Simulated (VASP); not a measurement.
# C: convergence, elastic tensor

C, Fd-3m (no. 227), 2 atoms in the cell. PBE, elastic tensor by finite differences; PAW potentials C (PBE set). VASP 6.6.1.

Wanted: elastic constants within 1.5 %.

Geometry: relaxed with this functional.

POSCAR:
```
C
1.0
    0.0000000000      1.7854889786      1.7854889786
    1.7854889786      0.0000000000      1.7854889786
    1.7854889786      1.7854889786      0.0000000000
C
2
Direct
    0.7500000000      0.7500000000      0.7500000000
    0.5000000000      0.5000000000      0.5000000000
```

The series start from Plane-wave cutoff (eV): 600; k mesh: 11x11x11; SCF threshold (eV): 1e-7; Precision mode: Accurate; Displacements: NFREE 2, POTIM 0.015; Projectors in real space: False. Each series keeps the choices made before it, and each single choice may use up half of a tolerance.

## Plane-wave cutoff (eV)

| Plane-wave cutoff (eV) | Elastic constants, largest deviation against the largest value | SCF iterations | Time (s) |
|---|---|---|---|
| 400 | 4.8 % | 102 | 28 |
| 460 | 1.2 % | 102 | 55 |
| 520 | 0.39 % | 102 | 66 |
| 600 | 0.47 % | 102 | 84 |
| 720 | 0.062 % | 102 | 78 |
| 880 (reference) | 0 % | 102 | 80 |

Chosen: 520, the loosest value from which every tighter one stays within half of the tolerance.

## k mesh

| k mesh | Elastic constants, largest deviation against the largest value | SCF iterations | Time (s) |
|---|---|---|---|
| 6x6x6 | 0.21 % | 104 | 21 |
| 7x7x7 | 0.088 % | 106 | 26 |
| 9x9x9 | 0.012 % | 104 | 43 |
| 11x11x11 | 0.0019 % | 102 | 66 |
| 14x14x14 | 0.0038 % | 102 | 126 |
| 18x18x18 (reference) | 0 % | 102 | 248 |

Chosen: 6x6x6.

## SCF threshold (eV)

| SCF threshold (eV) | Elastic constants, largest deviation against the largest value | Time (s) |
|---|---|---|
| 0.0001 | 0.36 % | 14 |
| 1e-5 | 0.36 % | 16 |
| 1e-6 | 0.032 % | 18 |
| 1e-7 | 0.02 % | 21 |
| 1e-8 (reference) | 0 % | 24 |

Chosen: 0.0001.

## Precision mode

| Precision mode | Elastic constants, largest deviation against the largest value | SCF iterations | Time (s) |
|---|---|---|---|
| Accurate | 0 % | 65 | 14 |
| Normal | 0.032 % | 65 | 7.7 |
| Single | 0.029 % | 65 | 12 |

Chosen: Normal, the fastest of those that stay within half of the tolerance.

## Displacements

| Displacements | Elastic constants, largest deviation against the largest value | SCF iterations | Time (s) |
|---|---|---|---|
| NFREE 2, POTIM 0.015 | 0 % | 65 | 7.7 |
| NFREE 4 | 0.48 % | 119 | 15 |
| NFREE 1 | 0.8 % | 36 | 4.1 |
| POTIM 0.005 | crashed | 31 | 5.0 |
| POTIM 0.03 | 0.094 % | 68 | 7.7 |

Chosen: NFREE 2, POTIM 0.015; no other choice that stays within half of the tolerance saves 30 % of the time.

VASP's message at the runs that stop: IBZKPT: not all point group operations associated with the symmetry operators of the crystalline lattice are members of the point group of the reciprocal lattice.

## Projectors in real space

| Projectors in real space | Elastic constants, largest deviation against the largest value | SCF iterations | Time (s) |
|---|---|---|---|
| False | 0 % | 65 | 7.7 |
| Auto | 2.4 % | 65 | 9.2 |

Chosen: False.

## All choices together

| Input | Elastic constants, largest deviation against the largest value | Time (s) |
|---|---|---|
| program defaults, KSPACING-like mesh of 0.5 per A (naive) | 4.7 % | 6.9 |
| chosen settings | 0.36 % | 7.7 |
| reference settings throughout | 0 % | 362 |

The tolerance is met.

## The input

INCAR:
```
SYSTEM = C
PREC = Normal
ENCUT = 520
EDIFF = 1E-4
ISMEAR = 0
SIGMA = 0.02
LREAL = .False.
LASPH = .True.
ALGO = Normal
NELM = 120
LWAVE = .False.
LCHARG = .False.
GGA = PE
IBRION = 6
NFREE = 2
POTIM = 0.015
NSW = 1
ISIF = 3
KPAR = 2
```

KPOINTS:
```
Automatic mesh
0
Gamma
  6 6 6
  0 0 0
```

Commands:
```
cat potpaw_PBE.64/C/POTCAR > POTCAR
mpirun -np 2 vasp_std > vasp.out
```

The chosen input took VASP 6.6.1 7.7 s on 2 cores (Intel Xeon Platinum 8259CL @ 2.50GHz (Skylake/Cascade Lake)), a shared host.

## An input that fails: cutoff far too low

It runs to its end, but against the starting run it is off by 25 % in the elastic constants.

Changed tags against the starting input:
```
- ENCUT = 600
+ ENCUT = 240
```
